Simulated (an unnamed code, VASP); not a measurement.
# Te2Mo in two plane-wave programs, part 2 of 2

Wanted: the spread between two codes on one cell, functional and k mesh. The cell is taken from a series of runs on this material, whose earlier steps may have relaxed, scaled, displaced or heated it; both programs get it as it stands.

VASP 6.6.1 and the unnamed code.

So far: Set-up; the unnamed code: zone-centre phonons, LDA.

## Step 3: VASP: zone-centre phonons, LDA

Level of this step: LDA, no spin polarisation; plane waves and PAW (Te, Mo_sv) (VASP).

The same cell, functional (in two slightly different forms) and mesh now go to VASP, with its own data sets.

Lines of VASP's logs that name or quote its potential files are left out.

Input file INCAR:

```
SYSTEM = Te2Mo
PREC = Accurate
ENCUT = 500
EDIFF = 1E-08
NELM = 120
ISMEAR = 0
SIGMA = 0.01
LREAL = .FALSE.
ALGO = Normal
GGA = PW92
NBANDS = 19
LASPH = .TRUE.
LORBIT = 11
LWAVE = .FALSE.
LCHARG = .FALSE.
ISIF = 2
IBRION = 8
GGA_COMPAT = .FALSE.
EFERMI = MIDGAP
KPAR = 2
```

Input file POSCAR:

```
Te2Mo
1.0
    3.4669164089     -0.0000002811      0.0000000000
   -1.7334579610      3.0024378234      0.0000000000
    0.0000000000      0.0000000000     17.7828847414
Te Mo
2 1
Direct
    0.3333333333      0.6666666667      0.8990763111
    0.3333333333      0.6666666667      0.1009236889
    0.0000000000      0.0000000000      0.0000000000
```

Input file KPOINTS:

```
Automatic mesh
0
Gamma
9 9 2
0 0 0
```

PAW data sets: Te and Mo_sv (LDA family, release 64).

Started as:

```sh
mpirun -np 2 vasp_std
```

Numbers of over 12 decimals in the logs are rounded to 6 here.

The program printed:

```text
[banner, memory and clock lines left out]
running    2 mpi-ranks, on    1 nodes
 distrk:  each k-point on    1 cores,    2 groups
 distr:  one band on    1 cores,    1 groups

 POSCAR found type information on POSCAR TeMo
 POSCAR found :  2 types and       3 ions
|                                                                             |
|               ----> ADVICE to this user running VASP <----                  |
|                                                                             |
|     You enforced a specific xc type in the INCAR file but a different       |
|     [... a line on the potential file left out ...]
|     I HOPE YOU KNOW WHAT YOU ARE DOING!                                     |
|                                                                             |

 LDA part: xc-table for (Slater(with rela. corr.)+PW92), standard interpolation
 POSCAR, INCAR and KPOINTS ok, starting setup
 FFT: planning ... GRIDC
 FFT: planning ... GRID_SOFT
 FFT: planning ... GRID
 WAVECAR not read
 entering main loop
       N       E                     dE             d eps       ncg     rms          rms(c)
DAV:   1     0.131939857023E+03    0.13194E+03   -0.11392E+04  1216   0.106E+03
DAV:   2    -0.129002201684E+02   -0.14484E+03   -0.14087E+03  1232   0.238E+02
DAV:   3    -0.209906380152E+02   -0.80904E+01   -0.80274E+01  1238   0.465E+01
DAV:   4    -0.211665791097E+02   -0.17594E+00   -0.17579E+00  1275   0.684E+00
DAV:   5    -0.211687811397E+02   -0.22020E-02   -0.22019E-02  1238   0.804E-01    0.167E+01
DAV:   6    -0.206947817039E+02    0.47400E+00   -0.33976E+00   990   0.118E+01    0.608E+00
DAV:   7    -0.206573823097E+02    0.37399E-01   -0.32272E+00   986   0.922E+00    0.445E+00
DAV:   8    -0.204628687815E+02    0.19451E+00   -0.96016E-01   983   0.561E+00    0.135E+00
DAV:   9    -0.204637410159E+02   -0.87223E-03   -0.65790E-02  1107   0.139E+00    0.775E-01
DAV:  10    -0.204596337554E+02    0.41073E-02   -0.26207E-02  1038   0.106E+00    0.132E-01
DAV:  11    -0.204598593561E+02   -0.22560E-03   -0.92455E-04  1027   0.201E-01    0.794E-02
DAV:  12    -0.204599917077E+02   -0.13235E-03   -0.12266E-04  1093   0.561E-02    0.532E-02
DAV:  13    -0.204602473254E+02   -0.25562E-03   -0.53155E-04   945   0.115E-01    0.495E-02
DAV:  14    -0.204602867001E+02   -0.39375E-04   -0.13966E-05  1168   0.212E-02    0.388E-02
[...]
DAV:  18    -0.204605171154E+02   -0.45970E-04   -0.34732E-06  1041   0.841E-03    0.849E-03
DAV:  19    -0.204605259304E+02   -0.88151E-05   -0.42383E-07  1110   0.408E-03    0.274E-03
DAV:  20    -0.204605371228E+02   -0.11192E-04   -0.56985E-07   953   0.259E-03    0.172E-03
DAV:  21    -0.204605383126E+02   -0.11899E-05   -0.37791E-08  1072   0.679E-04    0.850E-04
DAV:  22    -0.204605391665E+02   -0.85387E-06   -0.27829E-08   806   0.390E-04    0.379E-04
DAV:  23    -0.204605392185E+02   -0.51980E-07   -0.11901E-09   821   0.163E-04    0.183E-04
DAV:  24    -0.204605392498E+02   -0.31333E-07   -0.18878E-09   707   0.201E-04    0.799E-05
DAV:  25    -0.204605392516E+02   -0.18108E-08   -0.27888E-11   630   0.540E-05
   1 F= -.20460539E+02 E0= -.20460539E+02  d E =0.000000E+00
 Linear response reoptimize wavefunctions to high precision
DAV:   1    -0.204605392520E+02   -0.42746E-09    0.20696E-11   687   0.233E-05
DAV:   2    -0.204605392520E+02    0.12733E-10    0.57462E-11   570   0.954E-06
 Linear response DOF=           4
 Linear response progress:
  Degree of freedom:   1/  4
       N       E                     dE             d eps       ncg     rms          rms(c)
RMM:   1    -0.418452029996E-01   -0.41845E-01   -0.13732E-02  7714   0.984E-01
RMM:   2    -0.379166005182E-01    0.39286E-02   -0.39894E-03  5248   0.318E-01    0.785E-02
RMM:   3    -0.379663366941E-01   -0.49736E-04   -0.24504E-04  5416   0.787E-02    0.431E-02
RMM:   4    -0.379672187910E-01   -0.88210E-06   -0.17051E-05  5497   0.239E-02    0.261E-02
RMM:   5    -0.379729871786E-01   -0.57684E-05   -0.64209E-06  5264   0.154E-02    0.275E-03
RMM:   6    -0.379660938728E-01    0.68933E-05   -0.40277E-07  5594   0.413E-03    0.898E-04
RMM:   7    -0.379643962057E-01    0.16977E-05   -0.51275E-09  5772   0.112E-03    0.756E-04
RMM:   8    -0.379638079842E-01    0.58822E-06    0.30162E-09  5395   0.307E-04    0.225E-04
RMM:   9    -0.379637232644E-01    0.84720E-07   -0.19570E-08  5216   0.164E-04    0.410E-05
RMM:  10    -0.379637544924E-01   -0.31228E-07   -0.10434E-08  6001   0.639E-05    0.238E-05
RMM:  11    -0.379637373150E-01    0.17177E-07    0.42478E-10  5622   0.267E-05    0.416E-06
RMM:  12    -0.379637393912E-01   -0.20763E-08    0.18224E-10  6054   0.162E-05    0.130E-06
 first order change of Fermi-energy   0.11168E-03
 force on displaced ion       1 direction 1 :  -7.150  -0.001  -0.000
 Linear response progress:
  Degree of freedom:   2/  4
       N       E                     dE             d eps       ncg     rms          rms(c)
RMM:   1    -0.904011289095E-01   -0.90401E-01    0.20343E-02  2222   0.116E+00
RMM:   2    -0.854412887045E-01    0.49598E-02   -0.59234E-03  1522   0.361E-01    0.204E-01
RMM:   3    -0.853060090459E-01    0.13528E-03   -0.96239E-04  1412   0.177E-01    0.187E-01
RMM:   4    -0.852410364241E-01    0.64973E-04   -0.17086E-04  1422   0.792E-02    0.121E-01
RMM:   5    -0.852539027426E-01   -0.12866E-04   -0.86630E-05  1414   0.587E-02    0.102E-01
RMM:   6    -0.852218697746E-01    0.32033E-04   -0.71546E-05  1421   0.537E-02    0.739E-03
RMM:   7    -0.852231336775E-01   -0.12639E-05   -0.60014E-06  1629   0.130E-02    0.690E-03
RMM:   8    -0.852227317511E-01    0.40193E-06   -0.43398E-07  1615   0.294E-03    0.102E-02
RMM:   9    -0.852261590988E-01   -0.34273E-05   -0.93193E-07  1472   0.457E-03    0.435E-03
RMM:  10    -0.852268342209E-01   -0.67512E-06   -0.46541E-08  1490   0.108E-03    0.345E-03
RMM:  11    -0.852291297424E-01   -0.22955E-05   -0.98798E-09  1461   0.655E-04    0.138E-03
RMM:  12    -0.852323833866E-01   -0.32536E-05   -0.46862E-08  1598   0.670E-04    0.116E-03
RMM:  13    -0.852330525987E-01   -0.66921E-06   -0.36340E-08  1602   0.417E-04    0.452E-04
RMM:  14    -0.852335483692E-01   -0.49577E-06   -0.24478E-09  1689   0.211E-04    0.423E-04
RMM:  15    -0.852337087875E-01   -0.16042E-06    0.61004E-10  1606   0.214E-04    0.187E-04
RMM:  16    -0.852337149378E-01   -0.61504E-08    0.18260E-08  1652   0.121E-04    0.206E-05
 first order change of Fermi-energy  -0.11687E+01
 force on displaced ion       1 direction 3 :  -0.000  -0.000 -13.155
 Linear response progress:
  Degree of freedom:   3/  4
       N       E                     dE             d eps       ncg     rms          rms(c)
RMM:   1    -0.857399067144E+00   -0.85740E+00    0.34613E-01  3348   0.266E+01
RMM:   2    -0.683040740858E+00    0.17436E+00   -0.29454E-01  4497   0.377E+00    0.131E-01
RMM:   3    -0.687938904335E+00   -0.48982E-02   -0.18881E-02  5602   0.825E-01    0.684E-02
RMM:   4    -0.687487003858E+00    0.45190E-03   -0.47299E-04  6618   0.145E-01    0.322E-02
RMM:   5    -0.687342956646E+00    0.14405E-03   -0.41697E-05  6529   0.361E-02    0.475E-03
RMM:   6    -0.687375043748E+00   -0.32087E-04   -0.49338E-06  6655   0.114E-02    0.151E-03
RMM:   7    -0.687388759581E+00   -0.13716E-04   -0.21873E-06  6825   0.450E-03    0.924E-04
RMM:   8    -0.687398316369E+00   -0.95568E-05    0.17143E-06  6377   0.221E-03    0.427E-04
RMM:   9    -0.687400160275E+00   -0.18439E-05    0.86417E-07  6953   0.999E-04    0.569E-05
RMM:  10    -0.687400030271E+00    0.13000E-06    0.67453E-07  7288   0.426E-04    0.343E-05
RMM:  11    -0.687400428466E+00   -0.39820E-06    0.37459E-07  6712   0.237E-04    0.151E-05
RMM:  12    -0.687400735775E+00   -0.30731E-06    0.17556E-07  6656   0.149E-04    0.820E-06
RMM:  13    -0.687400746463E+00   -0.10687E-07    0.71609E-08  7342   0.864E-05    0.634E-06
RMM:  14    -0.687400773094E+00   -0.26631E-07    0.71594E-08  6857   0.586E-05    0.446E-06
RMM:  15    -0.687400909330E+00   -0.13624E-06    0.12808E-08  6303   0.512E-05    0.268E-06
RMM:  16    -0.687400855381E+00    0.53949E-07    0.18409E-08  6109   0.397E-05    0.511E-07
RMM:  17    -0.687400860826E+00   -0.54444E-08    0.76323E-09  5338   0.326E-05    0.347E-07
 first order change of Fermi-energy  -0.34138E-03
 force on displaced ion       3 direction 1 : -15.066  -0.001   0.000
 Linear response progress:
  Degree of freedom:   4/  4
       N       E                     dE             d eps       ncg     rms          rms(c)
RMM:   1    -0.100378933883E+01   -0.10038E+01    0.74400E-01  1034   0.269E+01
RMM:   2    -0.830103696745E+00    0.17369E+00   -0.29493E-01  1331   0.346E+00    0.145E-01
RMM:   3    -0.835004454059E+00   -0.49008E-02   -0.20093E-02  1507   0.773E-01    0.875E-02
RMM:   4    -0.834461241583E+00    0.54321E-03   -0.22811E-04  1696   0.125E-01    0.542E-02
RMM:   5    -0.834014345716E+00    0.44690E-03   -0.30306E-05  1654   0.405E-02    0.805E-03
RMM:   6    -0.834055347069E+00   -0.41001E-04   -0.57561E-06  1743   0.129E-02    0.390E-03
RMM:   7    -0.834072113310E+00   -0.16766E-04    0.16258E-06  1679   0.439E-03    0.206E-03
RMM:   8    -0.834076512176E+00   -0.43989E-05    0.38536E-07  1671   0.154E-03    0.587E-04
RMM:   9    -0.834075692225E+00    0.81995E-06   -0.19562E-07  1660   0.710E-04    0.239E-04
RMM:  10    -0.834076031136E+00   -0.33891E-06   -0.21937E-07  1649   0.395E-04    0.177E-04
RMM:  11    -0.834076960740E+00   -0.92960E-06   -0.11378E-07  1537   0.563E-04    0.216E-04
RMM:  12    -0.834076521260E+00    0.43948E-06   -0.17779E-07  1713   0.277E-04    0.678E-05
RMM:  13    -0.834076286186E+00    0.23507E-06   -0.13767E-07  1766   0.185E-04    0.459E-05
RMM:  14    -0.834076444611E+00   -0.15842E-06    0.35672E-09  1623   0.184E-04    0.217E-05
RMM:  15    -0.834076425769E+00    0.18841E-07   -0.15841E-07  1740   0.662E-05    0.130E-05
RMM:  16    -0.834076458580E+00   -0.32811E-07   -0.68263E-08  1687   0.503E-05    0.288E-06
RMM:  17    -0.834076437855E+00    0.20725E-07   -0.15037E-08  1712   0.412E-05    0.854E-07
RMM:  18    -0.834076436874E+00    0.98085E-09   -0.15189E-07  1531   0.346E-05    0.708E-07
RMM:  19    -0.834076435672E+00    0.12022E-08   -0.28040E-08  1194   0.329E-05    0.796E-07
 first order change of Fermi-energy  -0.18798E-04
 force on displaced ion       3 direction 3 :  -0.000   0.000 -23.239
 Linear response finished
```

Hardware: 2 MPI ranks of Intel Xeon Platinum 8488C (Sapphire Rapids), shared host.

From OUTCAR (step 3):

```text
ion  position               nearest neighbor table
   1  0.333  0.667  0.899-   3 2.69   3 2.69   3 2.69   2 3.59
   2  0.333  0.667  0.101-   3 2.69   3 2.69   3 2.69   1 3.59
   3  0.000  0.000  0.000-   1 2.69   2 2.69   1 2.69   2 2.69   1 2.69   2 2.69

  LATTYP: Found a hexagonal cell.
 ALAT       =     3.4669164089
 C/A-ratio  =     5.1293087701

 Subroutine GETGRP returns: Found 12 space group operations
 (whereof 12 operations were pure point group operations)

The static configuration has the point symmetry D_3h.

 Found     24 irreducible k-points:

   k-points           NKPTS =     24   k-points in BZ     NKDIM =     24   number of bands    NBANDS=     19

   dimension x,y,z NGX =    28 NGY =   28 NGZ =  140
   dimension x,y,z NGXF=    56 NGYF=   56 NGZF=  280

   ENCUT  =  500.0 eV  36.75 Ry    6.06 a.u.   6.32  6.32 32.42*2*pi/ulx,y,z

   NELECT =      26.0000    total number of electrons

 k-points in reciprocal lattice and weights: Automatic mesh
   0.00000000  0.00000000  0.00000000       0.006
   0.11111111 -0.00000000  0.00000000       0.037
   0.22222222 -0.00000000  0.00000000       0.037
   0.33333333 -0.00000000  0.00000000       0.037
   0.44444444 -0.00000000  0.00000000       0.037
   0.11111111  0.11111111  0.00000000       0.037
   0.22222222  0.11111111  0.00000000       0.074
   0.33333333  0.11111111  0.00000000       0.074
   0.44444444  0.11111111  0.00000000       0.037
[...]
0.33333333  0.22222222  0.50000000       0.074
   0.33333333  0.33333333  0.50000000       0.012

 average (electrostatic) potential at core
       1 -94.6875       2 -94.6875       3 -81.1966

  Total        0.0770319      0.0770319      0.1514234      0.0000000      0.0000000      0.0000000
  in kB        0.6667476      0.6667476      1.3106421      0.0000000      0.0000000      0.0000000
  external PRESSURE =       0.8813791 kB  Pullay stress =       0.0000000 kB

  energy-cutoff  :      500.00
  volume of cell :      185.11
      direct lattice vectors                 reciprocal lattice vectors
     3.466916409 -0.000000281  0.000000000     0.288440772  0.166531326  0.000000000
    -1.733457961  3.002437823  0.000000000     0.000000027  0.333062700  0.000000000
     0.000000000  0.000000000 17.782884741     0.000000000  0.000000000  0.056233846

 POSITION                                       TOTAL-FORCE (eV/Angst)
 -----------------------------------------------------------------------------------
      0.00000      2.00163     15.98817         0.000000     -0.000000     -0.045702
      0.00000      2.00163      1.79471         0.000000      0.000000      0.045702
      0.00000      0.00000      0.00000        -0.000000      0.000000      0.000000
 -----------------------------------------------------------------------------------
    total drift:                                0.000000     -0.000000     -0.000000

 Eigenvectors and eigenvalues of the dynamical matrix
 ----------------------------------------------------

   1 f  =    9.025227 THz    56.707176 2PiTHz  301.049180 cm-1    37.325324 meV
             X         Y         Z           dx          dy          dz
      0.000000  2.001625 15.988170    -0.000000   -0.000000   -0.369612
      0.000000  2.001625  1.794714     0.000000   -0.000000   -0.369612
      0.000000  0.000000  0.000000    -0.000000    0.000000    0.852511

   2 f  =    7.265848 THz    45.652671 2PiTHz  242.362609 cm-1    30.049120 meV
             X         Y         Z           dx          dy          dz
      0.000000  2.001625 15.988170    -0.367870   -0.034312   -0.000000
      0.000000  2.001625  1.794714    -0.367870   -0.034312    0.000000
      0.000000  0.000000  0.000000     0.848952    0.079183    0.000000

   3 f  =    7.265848 THz    45.652671 2PiTHz  242.362609 cm-1    30.049120 meV
             X         Y         Z           dx          dy          dz
      0.000000  2.001625 15.988170    -0.034312    0.367870   -0.000000
      0.000000  2.001625  1.794714    -0.034312    0.367870    0.000000
      0.000000  0.000000  0.000000     0.079183   -0.848952    0.000000

   4 f  =    5.304367 THz    33.328322 2PiTHz  176.934646 cm-1    21.937090 meV
             X         Y         Z           dx          dy          dz
      0.000000  2.001625 15.988170     0.000000    0.000000   -0.707107
      0.000000  2.001625  1.794714    -0.000000    0.000000    0.707107
      0.000000  0.000000  0.000000    -0.000000    0.000000    0.000000

   5 f  =    3.602222 THz    22.633430 2PiTHz  120.157202 cm-1    14.897588 meV
             X         Y         Z           dx          dy          dz
      0.000000  2.001625 15.988170     0.704051    0.065664    0.000000
      0.000000  2.001625  1.794714    -0.704051   -0.065664   -0.000000
      0.000000  0.000000  0.000000     0.000000   -0.000000    0.000000

   6 f  =    3.602222 THz    22.633430 2PiTHz  120.157202 cm-1    14.897588 meV
             X         Y         Z           dx          dy          dz
      0.000000  2.001625 15.988170     0.065664   -0.704051    0.000000
      0.000000  2.001625  1.794714    -0.065664    0.704051   -0.000000
      0.000000  0.000000  0.000000    -0.000000    0.000000    0.000000

   7 f/i=    0.000010 THz     0.000065 2PiTHz    0.000347 cm-1     0.000043 meV
             X         Y         Z           dx          dy          dz
      0.000000  2.001625 15.988170     0.000000    0.000000    0.602816
      0.000000  2.001625  1.794714     0.000000    0.000000    0.602816
      0.000000  0.000000  0.000000     0.000000    0.000000    0.522710

   8 f/i=    0.001740 THz     0.010933 2PiTHz    0.058043 cm-1     0.007196 meV
             X         Y         Z           dx          dy          dz
      0.000000  2.001625 15.988170    -0.524688    0.296980    0.000000
      0.000000  2.001625  1.794714    -0.524688    0.296980   -0.000000
      0.000000  0.000000  0.000000    -0.454718    0.257376    0.000000

   9 f/i=    0.001740 THz     0.010933 2PiTHz    0.058043 cm-1     0.007196 meV
             X         Y         Z           dx          dy          dz
      0.000000  2.001625 15.988170     0.296980    0.524688    0.000000
      0.000000  2.001625  1.794714     0.296980    0.524688    0.000000
      0.000000  0.000000  0.000000     0.257376    0.454718    0.000000

 ELASTIC MODULI CONTR FROM IONIC RELAXATION (kBar)
 Direction    XX          YY          ZZ          XY          YZ          ZX
 --------------------------------------------------------------------------------
 XX        -145.9241    -88.4516   -309.0457     -0.0000     -0.0000     -0.0000
 YY         -88.4516   -145.9241   -309.0457     -0.0000     -0.0000      0.0000
 ZZ        -309.0457   -309.0457   -815.0095     -0.0000     -0.0000     -0.0000
 XY          -0.0000     -0.0000     -0.0000    -28.7362      0.0000     -0.0000
 YZ          -0.0000     -0.0000     -0.0000      0.0000   -403.3963     -0.0000
 ZX          -0.0000      0.0000     -0.0000     -0.0000     -0.0000   -293.7087
 --------------------------------------------------------------------------------
```

This run has no spin polarisation, so a moment on Mo, if there is one, isn't seen.

## Step 4: Side by side

Known differences besides the potentials themselves: fixed occupations in the unnamed code, narrow Gaussian smearing in VASP; VASP's run holds the zone centre alone; the data sets hold 46 valence electrons in the unnamed code (on its PAW soft_1 files) and 26 in VASP; the cutoff is 420 eV in the unnamed code and 500 eV in VASP; VASP's log shows a relativistic correction to its local exchange, the unnamed code's none. Total energies have different zeros and are not compared.

The two programs side by side:

```
                  quantity  unnamed  VASP  difference
optical mode 1 to 2 (cm⁻¹)   120.1  120.2     -0.05 %
     optical mode 3 (cm⁻¹)   176.1  176.9     -0.46 %
optical mode 4 to 5 (cm⁻¹)   242.2  242.4     -0.09 %
     optical mode 6 (cm⁻¹)   299.7  301.0     -0.45 %
```

Modes are paired by rising frequency, not by their patterns, so a pair may set unlike modes beside each other; they are those without the splitting of longitudinal modes.

## Step 5: What came out

```yaml
r_m_s_difference_of_the_optical_zone_centre_modes_each_program_s_sorted_by_frequency_zone_centre_phonons_lda: 0.66 cm⁻¹
```

What this shows: The r.m.s. difference of the optical zone-centre modes, each program's sorted by frequency is 0.66 cm⁻¹ (zone-centre phonons, LDA). The data sets hold unlike numbers of valence electrons (46 in the unnamed code and 26 in VASP), so part of the differences may come from the potentials. How closely two codes agree says nothing of how well the functional describes the real material.

[Lines on the potential files, build, host, timing and source positions are cut from VASP's logs without a mark.]

[Logs are printed without paths, hosts, clocks, repeated set-up lines and the standing remarks that a program may print on its own settings, such as how far it seeks lower states.]

[Hosts, paths, dates, database ids (printed as entryN), source tags and the programs' standing remarks are cut or masked in the printed files.]

[VASP runs that did not converge can be left out without a line of their own.]
